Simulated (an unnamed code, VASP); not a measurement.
# TiO2 (Rutile) in two plane-wave programs, part 2 of 3

Aim: how closely do two programs agree when they are given the same cell, functional and k mesh? The cell is taken from a series of VASP runs on this material, whose earlier steps may have relaxed, scaled or displaced it; both programs get it as it stands.

VASP 6.6.1 and the unnamed code.

So far: Set-up; VASP: band structure, PBE; the unnamed code: band structure, PBE.

## Step 4: Differences

Known differences besides the potentials themselves: the cutoff is 420 eV in the unnamed code and 460 eV in VASP. Total energies have different zeros and are not compared.

Both answers:

```
                                        quantity  unnamed  VASP  difference
                                  pressure (GPa)    5.39   4.98       +0.40
pressure without the unnamed code's Pulay correction (GPa)    4.65   4.98       -0.33
                   gap over the path points (eV)   1.898  1.871      +0.026
```

Forces (eV/Å; atoms numbered as in POSCAR):

```
atom        unnamed x, y, z           VASP x, y, z
 Ti1    0.000, 0.000, 0.000    0.000, 0.000, 0.000
 Ti2    0.000, 0.000, 0.000    0.000, 0.000, 0.000
  O3   -0.070, 0.070, 0.000   -0.089, 0.089, 0.000
  O4    0.070, 0.070, 0.000    0.089, 0.089, 0.000
  O5   0.070, -0.070, 0.000   0.089, -0.089, 0.000
  O6  -0.070, -0.070, 0.000  -0.089, -0.089, 0.000
```

Levels at points of the path, from each program's valence-band top (eV; 4 filled, then empty):

```
k (reciprocal lattice)                                 unnamed                                    VASP
     0.000 0.000 0.000   -0.70 -0.44 -0.44 0.00 1.90 2.21 2.43   -0.70 -0.44 -0.44 0.00 1.87 2.18 2.41
     0.000 0.143 0.000  -0.83 -0.81 -0.61 -0.07 2.01 2.36 2.58  -0.84 -0.82 -0.62 -0.07 1.99 2.33 2.56
     0.000 0.286 0.000  -1.66 -1.14 -0.86 -0.30 2.26 2.57 2.80  -1.67 -1.15 -0.86 -0.30 2.24 2.55 2.78
     0.000 0.500 0.000  -1.64 -1.64 -0.74 -0.74 2.57 2.57 3.04  -1.64 -1.64 -0.74 -0.74 2.55 2.55 3.02
     0.071 0.500 0.000  -1.62 -1.62 -0.78 -0.78 2.55 2.55 3.01  -1.62 -1.62 -0.78 -0.78 2.52 2.52 2.99
     0.286 0.500 0.000  -1.43 -1.43 -1.14 -1.14 2.23 2.23 2.73  -1.44 -1.44 -1.14 -1.14 2.21 2.21 2.71
     0.429 0.500 0.000  -1.32 -1.32 -1.08 -1.08 1.98 1.98 2.57  -1.32 -1.32 -1.09 -1.09 1.96 1.96 2.54
     0.429 0.429 0.000  -1.38 -1.29 -1.27 -0.96 1.95 2.09 2.54  -1.38 -1.30 -1.28 -0.97 1.92 2.06 2.52
     0.286 0.286 0.000  -1.75 -1.27 -1.19 -0.52 1.97 2.53 2.57  -1.75 -1.27 -1.19 -0.52 1.94 2.51 2.55
     0.071 0.071 0.000  -0.76 -0.66 -0.51 -0.03 1.94 2.30 2.51  -0.77 -0.66 -0.52 -0.03 1.91 2.27 2.49
```

The forces differ by 13 meV/Å r.m.s., which is 21.6 % of the r.m.s. force of 0.06 eV/Å (both taken over all components). Among the levels compared at these points, filled levels agree within 7 meV and empty ones within 26 meV. The unnamed code's pressure holds a Pulay correction of 0.74 GPa; VASP's holds none.

## Step 5: Other set-ups

Further runs change the set-up of one program: the unnamed code's method, potentials or start, or VASP's data sets, cutoff or form of LDA. The table gives the unnamed code less VASP for each quantity, since a change that brings one quantity closer may part another.

```
                                        run  r.m.s. force difference (meV/Å)  pressure (GPa)  gap over the path points (eV)  pressure without the unnamed code's Pulay correction (GPa)
                                   as above                               13            0.40                          0.026                                             -0.33
         unnamed's all-electron LAPW method                               13            0.40                          0.020
   unnamed's larger PAW set (cutoff 910 eV)                               13            0.43                          0.019
norm-conserving potentials (cutoff 1240 eV)                               14            0.27                          0.026                                              0.20
```

Wall times of the further runs, in the table's order: the unnamed code 24 s, the unnamed code 5.4 s and the unnamed code 6.3 s, on 4 threads of Intel Xeon Platinum 8375C at 2.90GHz (Ice Lake), shared host.

## Step 6: unnamed code: band structure, r2SCAN

The same path points are solved in both programs, so levels can be compared one by one.

The cell is taken from a series of VASP runs on this material, whose earlier steps may have relaxed, scaled or displaced it; both programs get it as it stands.

input.yaml reads:

```yaml
crystal:
  lattice:
    - [4.5922, 0.0, 0.0]
    - [0.0, 4.5922, 0.0]
    - [0.0, 0.0, 2.9574]
  atoms:
    - { symbol: Ti, position: [0.5, 0.5, 0.5] }
    - { symbol: Ti, position: [0.0, 0.0, 0.0] }
    - { symbol: O, position: [0.80496, 0.19504, 0.5] }
    - { symbol: O, position: [0.69504, 0.69504, 0.0] }
    - { symbol: O, position: [0.19504, 0.80496, 0.5] }
    - { symbol: O, position: [0.30496, 0.30496, 0.0] }
hamiltonian:
  xc: r2scan
  pseudopotentials: { kind: paw }
kpoints:
  mp_grid: { grid: [6, 6, 8] }
  band_path:
    path:
      - [0.0, 0.0, 0.0]
      - [0.0, 0.14286, 0.0]
      - [0.0, 0.28571, 0.0]
      - [0.0, 0.5, 0.0]
      - [0.07143, 0.5, 0.0]
      - [0.28571, 0.5, 0.0]
      - [0.42857, 0.5, 0.0]
      - [0.42857, 0.42857, 0.0]
      - [0.28571, 0.28571, 0.0]
      - [0.07143, 0.07143, 0.0]
      - [0.0, 0.0, 0.0]
      - [0.0, 0.0, 0.14286]
      - [0.0, 0.0, 0.35714]
      - [0.0, 0.0, 0.5]
      - [0.0, 0.14286, 0.5]
      - [0.0, 0.28571, 0.5]
      - [0.0, 0.5, 0.5]
      - [0.07143, 0.5, 0.5]
      - [0.28571, 0.5, 0.5]
      - [0.42857, 0.5, 0.5]
      - [0.5, 0.5, 0.5]
      - [0.28571, 0.28571, 0.5]
      - [0.14286, 0.14286, 0.5]
      - [0.0, 0.5, 0.0]
      - [0.0, 0.5, 0.14286]
      - [0.0, 0.5, 0.35714]
      - [0.0, 0.5, 0.5]
      - [0.5, 0.5, 0.14286]
      - [0.5, 0.5, 0.28571]
      - [0.5, 0.5, 0.5]
    npoints: 1
scf:
  occupations: { method: gaussian, width: 0.03 }
  n_extra_bands: 9
output:
  forces: true
  stress: true
  eigenvalues: true
```

The run is started by

```console
$ dft run input.yaml --threads 4 --pin off --max-ram 9216MiB --backend cpu --events-out ev --progress --plain --runs-dir out
```

Numbers of over 12 decimals in the logs are rounded to 6 here.

What it wrote:

```text
[...]
Crystal: 6 atoms, lattice volume = 62.367 Å³
Basis set: ecut = 500 eV, 1559 PW (Γ), exchange–correlation on 144×144×96 points (64 copies of the dense FFT grid, shifted against one another)
Bands: 33, of which v1, the nominal top of the filled ones, is band 24 counted from 1 (23 counted from 0)
Symmetry: 16 space group operations
[...]
k-points: 50 of 288
[...]
k-point 0: bands = [... 20 lower, 8.0693, 8.3474, 8.3474, 8.8194, 11.0508, 11.3865, 11.5845, 11.6793, ... 5 higher]
  k-point 1: bands = [... 20 lower, 7.4531, 8.0455, 8.0455, 8.7319, 11.4147, 11.4884, 11.5187, 11.8711, ... 5 higher]
  k-point 2: bands = [... 20 lower, 6.9793, 7.3162, 7.3162, 8.3340, 11.4058, 11.7445, 12.0226, 12.3033, ... 5 higher]
  k-point 49: bands = [... 20 lower, 7.5094, 7.5094, 8.1141, 8.1141, 11.7621, 11.7621, 12.4075, 12.4075, ... 5 higher]
[key lines of the parts left out:]
SCF converged after 8 iterations
Free energy (F): -7292.577507 eV
Fermi energy:    9.935117 eV
P = ⅓ Tr σ = 0.2005 GPa (2.005 kbar)
```

It took 3.1 s on 4 threads of Intel Xeon Platinum 8375C at 2.90GHz (Ice Lake), shared host; peak memory 0.6 GiB.

## Step 7: VASP: band structure, r2SCAN

The same cell, functional, mesh and smearing now go to VASP, with its own data sets and cutoff.

INCAR reads:

```
SYSTEM = TiO2
PREC = Accurate
ENCUT = 460
EDIFF = 1E-06
NELM = 100
ISMEAR = 0
SIGMA = 0.03
LREAL = .FALSE.
ALGO = Normal
METAGGA = R2SCAN
LASPH = .TRUE.
NBANDS = 40
LORBIT = 11
LWAVE = .FALSE.
LCHARG = .FALSE.
KPAR = 8
```

POSCAR reads:

```
TiO2
1.0
    4.5922000000      0.0000000000      0.0000000000
    0.0000000000      4.5922000000      0.0000000000
    0.0000000000      0.0000000000      2.9574000000
Ti O
2 4
Direct
    0.5000000000      0.5000000000      0.5000000000
    0.0000000000      0.0000000000      0.0000000000
    0.8049600000      0.1950400000      0.5000000000
    0.6950400000      0.6950400000      0.0000000000
    0.1950400000      0.8049600000      0.5000000000
    0.3049600000      0.3049600000      0.0000000000
```

KPOINTS reads:

```
Automatic mesh
0
Gamma
6 6 8
0 0 0
```

KPOINTS_OPT reads:

```
Line mode
8
Line-mode
Reciprocal
  0.00000000   0.00000000   0.00000000 GAMMA
  0.00000000   0.50000000   0.00000000 X

  0.00000000   0.50000000   0.00000000 X
  0.50000000   0.50000000   0.00000000 M

  0.50000000   0.50000000   0.00000000 M
  0.00000000   0.00000000   0.00000000 GAMMA

  0.00000000   0.00000000   0.00000000 GAMMA
  0.00000000   0.00000000   0.50000000 Z

  0.00000000   0.00000000   0.50000000 Z
  0.00000000   0.50000000   0.50000000 R

  0.00000000   0.50000000   0.50000000 R
  0.50000000   0.50000000   0.50000000 A

  0.50000000   0.50000000   0.50000000 A
  0.00000000   0.00000000   0.50000000 Z

  0.00000000   0.50000000   0.00000000 X
  0.00000000   0.50000000   0.50000000 R

  0.50000000   0.50000000   0.00000000 M
  0.50000000   0.50000000   0.50000000 A
```

The projector-augmented-wave data sets are Ti_sv and O (PBE family, release 64).

The run is started by

```console
$ mpirun -np 8 vasp_std
```

What it wrote:

```text
[banner, memory and clock lines left out]
running    8 mpi-ranks, on    1 nodes
[...]
[... a notice as in an earlier step ...]

|                                                                             |
|               ----> ADVICE to this user running VASP <----                  |
|                                                                             |
|     You enforced a specific xc type in the INCAR file but a different       |
|     [... a line on the potential file left out ...]
|     I HOPE YOU KNOW WHAT YOU ARE DOING!                                     |
|                                                                             |

 LDA part: xc-table for (None), standard interpolation
 POSCAR, INCAR and KPOINTS ok, starting setup
[...]
entering main loop
       N       E                     dE             d eps       ncg     rms          rms(c)
DAV:   1     0.581997580475E+03    0.58200E+03   -0.21727E+04  4008   0.134E+03
DAV:   2    -0.215884002098E+02   -0.60359E+03   -0.54974E+03  4224   0.433E+02
[...]
DAV:  15    -0.698041249477E+02    0.77029E-05   -0.56563E-06  5256   0.281E-02    0.815E-03
DAV:  16    -0.698041252892E+02   -0.34144E-06   -0.24353E-06  3880   0.142E-02
   1 F= -.69804125E+02 E0= -.69804125E+02  d E =-.166131E-31
 Start KPOINTS_OPT (optional k-point list driver)
k-point batch [1-50\72]
       N       E                     dE             ncg
DAV:   1    -0.439300839936E+03   -0.55885E+05     4000
DAV:   2    -0.285604633588E+05   -0.28121E+05     4232
DAV:   3    -0.320007973263E+05   -0.34403E+04     5304
DAV:   4    -0.322224580546E+05   -0.22166E+03     5744
[...]
DAV:   8    -0.322293256355E+05   -0.13108E-03     4128
DAV:   9    -0.322293256411E+05   -0.55603E-05     2848
DAV:  10    -0.322293256415E+05   -0.45417E-06     2768
k-point batch [51-72\72]
       N       E                     dE             ncg
DAV:   1     0.395932006771E+05   -0.33280E+05     1760
DAV:   2     0.271996639116E+05   -0.12394E+05     1872
DAV:   3     0.256673684420E+05   -0.15323E+04     2280
DAV:   4     0.255647127419E+05   -0.10266E+03     2624
DAV:   5     0.255612517134E+05   -0.34610E+01     2040
DAV:   6     0.255611876249E+05   -0.64089E-01     2432
DAV:   7     0.255611866397E+05   -0.98520E-03     2056
DAV:   8     0.255611866287E+05   -0.10991E-04     1824
DAV:   9     0.255611866285E+05   -0.21171E-06     1184
```

Parts of OUTCAR (step 7):

```text
  Total        0.1650099      0.1650099      0.2148299      0.0000000      0.0000000      0.0000000
  in kB        4.2390533      4.2390533      5.5189139      0.0000000      0.0000000      0.0000000
  external PRESSURE =       4.6656735 kB  Pullay stress =       0.0000000 kB

 POSITION                                       TOTAL-FORCE (eV/Angst)
 -----------------------------------------------------------------------------------
      2.29610      2.29610      1.47870        -0.000000      0.000000     -0.000000
      0.00000      0.00000      0.00000        -0.000000      0.000000     -0.000000
      3.69654      0.89566      1.47870        -0.059484      0.059484     -0.000000
      3.19176      3.19176      0.00000         0.059484      0.059484     -0.000000
      0.89566      3.69654      1.47870         0.059484     -0.059484     -0.000000
      1.40044      1.40044      0.00000        -0.059484     -0.059484      0.000000
 -----------------------------------------------------------------------------------
    total drift:                                0.000000     -0.000000     -0.000000

  FREE ENERGIE OF THE ION-ELECTRON SYSTEM (eV)
  ---------------------------------------------------
  free  energy   TOTEN  =       -69.8041252892 eV

  energy  without entropy=      -69.8041252892  energy(sigma->0) =      -69.80412529

[... 2 parts as in an earlier step ...]

[... 1 further part left out ...]
[key lines of the parts left out:]
E-fermi :   4.7904
```

The run ends at a pressure of 0.47 GPa, with forces up to 0.084 eV/Å.

## Step 8: Side by side

What differs besides the data sets and the points named for the pairs above, as far as they apply: VASP keeps PBE cores, the unnamed code makes them for the functional; the cutoff is 500 eV in the unnamed code and 460 eV in VASP. Total energies have different zeros and are not compared.

The two programs side by side:

```
                                        quantity  unnamed  VASP  difference
                                  pressure (GPa)    0.20   0.47       -0.27
pressure without the unnamed code's Pulay correction (GPa)    0.09   0.47       -0.37
                   gap over the path points (eV)   2.231  2.241      -0.009
```

Forces (eV/Å; atoms numbered as in POSCAR):

```
atom        unnamed x, y, z           VASP x, y, z
 Ti1    0.000, 0.000, 0.000    0.000, 0.000, 0.000
 Ti2    0.000, 0.000, 0.000    0.000, 0.000, 0.000
  O3   -0.036, 0.036, 0.000   -0.059, 0.059, 0.000
  O4    0.036, 0.036, 0.000    0.059, 0.059, 0.000
  O5   0.036, -0.036, 0.000   0.059, -0.059, 0.000
  O6  -0.036, -0.036, 0.000  -0.059, -0.059, 0.000
```

Levels at points of the path, from each program's valence-band top (eV; 4 filled, then empty):

```
k (reciprocal lattice)                                 unnamed                                    VASP
     0.000 0.000 0.000   -0.75 -0.47 -0.47 0.00 2.23 2.57 2.77   -0.77 -0.48 -0.48 0.00 2.24 2.58 2.79
     0.000 0.143 0.000  -0.88 -0.84 -0.65 -0.07 2.35 2.72 2.91  -0.90 -0.85 -0.66 -0.08 2.35 2.73 2.94
     0.000 0.286 0.000  -1.70 -1.19 -0.89 -0.31 2.60 2.93 3.14  -1.71 -1.21 -0.90 -0.31 2.61 2.95 3.17
     0.000 0.500 0.000  -1.69 -1.69 -0.77 -0.77 2.92 2.92 3.38  -1.71 -1.71 -0.77 -0.77 2.94 2.94 3.41
     0.071 0.500 0.000  -1.68 -1.68 -0.81 -0.81 2.90 2.90 3.35  -1.69 -1.69 -0.81 -0.81 2.91 2.91 3.38
     0.286 0.500 0.000  -1.50 -1.50 -1.17 -1.17 2.57 2.57 3.07  -1.51 -1.51 -1.18 -1.18 2.58 2.58 3.09
     0.429 0.500 0.000  -1.39 -1.39 -1.13 -1.13 2.32 2.32 2.90  -1.41 -1.41 -1.15 -1.15 2.32 2.32 2.93
     0.429 0.429 0.000  -1.45 -1.36 -1.32 -1.01 2.28 2.42 2.88  -1.46 -1.38 -1.34 -1.02 2.29 2.43 2.90
     0.286 0.286 0.000  -1.81 -1.29 -1.25 -0.54 2.31 2.87 2.92  -1.83 -1.30 -1.26 -0.55 2.31 2.90 2.93
     0.071 0.071 0.000  -0.81 -0.69 -0.54 -0.03 2.27 2.66 2.84  -0.83 -0.70 -0.55 -0.03 2.28 2.67 2.87
```

The forces differ by 16 meV/Å r.m.s., which is 39.6 % of the r.m.s. force of 0.04 eV/Å (both taken over all components). Among the levels compared at these points, filled levels agree within 19 meV and empty ones within 32 meV. The unnamed code's pressure holds a Pulay correction of 0.11 GPa; VASP's holds none.

## Step 9: Other set-ups

Further runs change the set-up of one program: the unnamed code's method, potentials or start, or VASP's data sets, cutoff or form of LDA. The table gives the unnamed code less VASP for each quantity, since a change that brings one quantity closer may part another.

```
                                        run  r.m.s. force difference (meV/Å)  pressure (GPa)  gap over the path points (eV)  pressure without the unnamed code's Pulay correction (GPa)
                                   as above                               16           -0.27                        -0.0092                                             -0.37
                       cores kept as stored                               16           -0.33                        -0.0095                                             -0.44
         unnamed's all-electron LAPW method                               18           -0.40                         -0.017
   unnamed's larger PAW set (cutoff 910 eV)                               18           -0.37                         -0.018
norm-conserving potentials (cutoff 1290 eV)                               19           -0.38                        -0.0095
```

Wall times of the further runs, in the table's order: the unnamed code 3.4 s, the unnamed code 24 s, the unnamed code 7.5 s and the unnamed code 12 s, on 4 threads of Intel Xeon Platinum 8375C at 2.90GHz (Ice Lake), shared host.

## Step 10: VASP: band structure, LDA, DFT+U

Levels along a path test the potential and the projectors away from the mesh points.

INCAR: that of step 7 with these lines changed.

```diff
@@ -9,5 +9,12 @@
 ALGO = Normal
-METAGGA = R2SCAN
+GGA = CA
+NBANDS = 40
+LDAU = .TRUE.
+LDAUTYPE = 2
+LDAUL = 2 -1
+LDAUU = 4 0
+LDAUJ = 0 0
+LDAUPRINT = 1
 LASPH = .TRUE.
-NBANDS = 40
+LMAXMIX = 4
 LORBIT = 11
```

POSCAR is that of step 7.

KPOINTS is that of step 7.

KPOINTS_OPT is that of step 7.

The projector-augmented-wave data sets are Ti_sv and O (LDA family, release 64).

The run is started by

```console
$ mpirun -np 8 vasp_std
```

What it wrote:

```text
[banner, memory and clock lines left out]
running    8 mpi-ranks, on    1 nodes
[...]
[... a notice as in an earlier step ...]

 LDA part: xc-table for (Slater(with rela. corr.)+CA(PZ))
 , standard interpolation
 POSCAR, INCAR and KPOINTS ok, starting setup
[...]
entering main loop
       N       E                     dE             d eps       ncg     rms          rms(c)
DAV:   1     0.586119855190E+03    0.58612E+03   -0.21356E+04  4008   0.130E+03
DAV:   2     0.325470782625E+01   -0.58287E+03   -0.53181E+03  4200   0.421E+02
DAV:   3    -0.680486977500E+02   -0.71303E+02   -0.70109E+02  5296   0.148E+02
DAV:   4    -0.720565390017E+02   -0.40078E+01   -0.39897E+01  5784   0.304E+01
[...]
DAV:  14    -0.533511010516E+02    0.79650E-04   -0.22402E-04  5232   0.116E-01    0.173E-02
DAV:  15    -0.533511014820E+02   -0.43044E-06   -0.19004E-05  4328   0.320E-02    0.714E-03
DAV:  16    -0.533511014516E+02    0.30445E-07   -0.45069E-07  2608   0.482E-03
   1 F= -.53351101E+02 E0= -.53351101E+02  d E =-.513247E-24
 Start KPOINTS_OPT (optional k-point list driver)
k-point batch [1-50\72]
       N       E                     dE             ncg
DAV:   1     0.235934814493E+03   -0.55210E+05     4000
DAV:   2    -0.267193391263E+05   -0.26955E+05     4144
DAV:   3    -0.300303035792E+05   -0.33110E+04     5304
DAV:   4    -0.302481454252E+05   -0.21784E+03     5736
[...]
DAV:   8    -0.302543575715E+05   -0.11229E-03     4312
DAV:   9    -0.302543575773E+05   -0.58331E-05     2816
DAV:  10    -0.302543575777E+05   -0.42861E-06     2848
k-point batch [51-72\72]
       N       E                     dE             ncg
DAV:   1     0.398988760811E+05   -0.32975E+05     1760
DAV:   2     0.279933569294E+05   -0.11906E+05     1856
DAV:   3     0.265299891665E+05   -0.14634E+04     2312
DAV:   4     0.264325277473E+05   -0.97461E+02     2552
DAV:   5     0.264295507232E+05   -0.29770E+01     2104
DAV:   6     0.264295030276E+05   -0.47696E-01     2328
DAV:   7     0.264295024668E+05   -0.56080E-03     2128
DAV:   8     0.264295024567E+05   -0.10143E-04     1824
DAV:   9     0.264295024564E+05   -0.31037E-06     1248
```

Parts of OUTCAR (step 10):

```text
  Total       -0.3897847     -0.3897847      0.6319906      0.0000000      0.0000000      0.0000000
  in kB      -10.0134497    -10.0134497     16.2356457      0.0000000      0.0000000      0.0000000
  external PRESSURE =      -1.2637513 kB  Pullay stress =       0.0000000 kB

 POSITION                                       TOTAL-FORCE (eV/Angst)
 -----------------------------------------------------------------------------------
      2.29610      2.29610      1.47870         0.000000      0.000000     -0.000000
      0.00000      0.00000      0.00000         0.000000      0.000000     -0.000000
      3.69654      0.89566      1.47870        -0.091493      0.091493     -0.000000
      3.19176      3.19176      0.00000         0.091493      0.091493     -0.000000
      0.89566      3.69654      1.47870         0.091493     -0.091493     -0.000000
      1.40044      1.40044      0.00000        -0.091493     -0.091493      0.000000
 -----------------------------------------------------------------------------------
    total drift:                                0.000000     -0.000000     -0.000000

  FREE ENERGIE OF THE ION-ELECTRON SYSTEM (eV)
  ---------------------------------------------------
  free  energy   TOTEN  =       -53.3511014516 eV

  energy  without entropy=      -53.3511014516  energy(sigma->0) =      -53.35110145

[... 2 parts as in an earlier step ...]

[... 1 further part left out ...]
[key lines of the parts left out:]
E-fermi :   5.0763
```

The run ends at a pressure of -0.13 GPa, with forces up to 0.13 eV/Å.

[end of part 2 of 3]

[Lines on the potential files, build, host, timing and source positions are cut from VASP's logs without a mark.]

[Logs are printed without paths, hosts, clocks, repeated set-up lines and the standing remarks that a program may print on its own settings, such as how far it seeks lower states.]

[Hosts, paths, dates, database ids (printed as entryN), source tags and the programs' standing remarks are cut or masked in the printed files.]
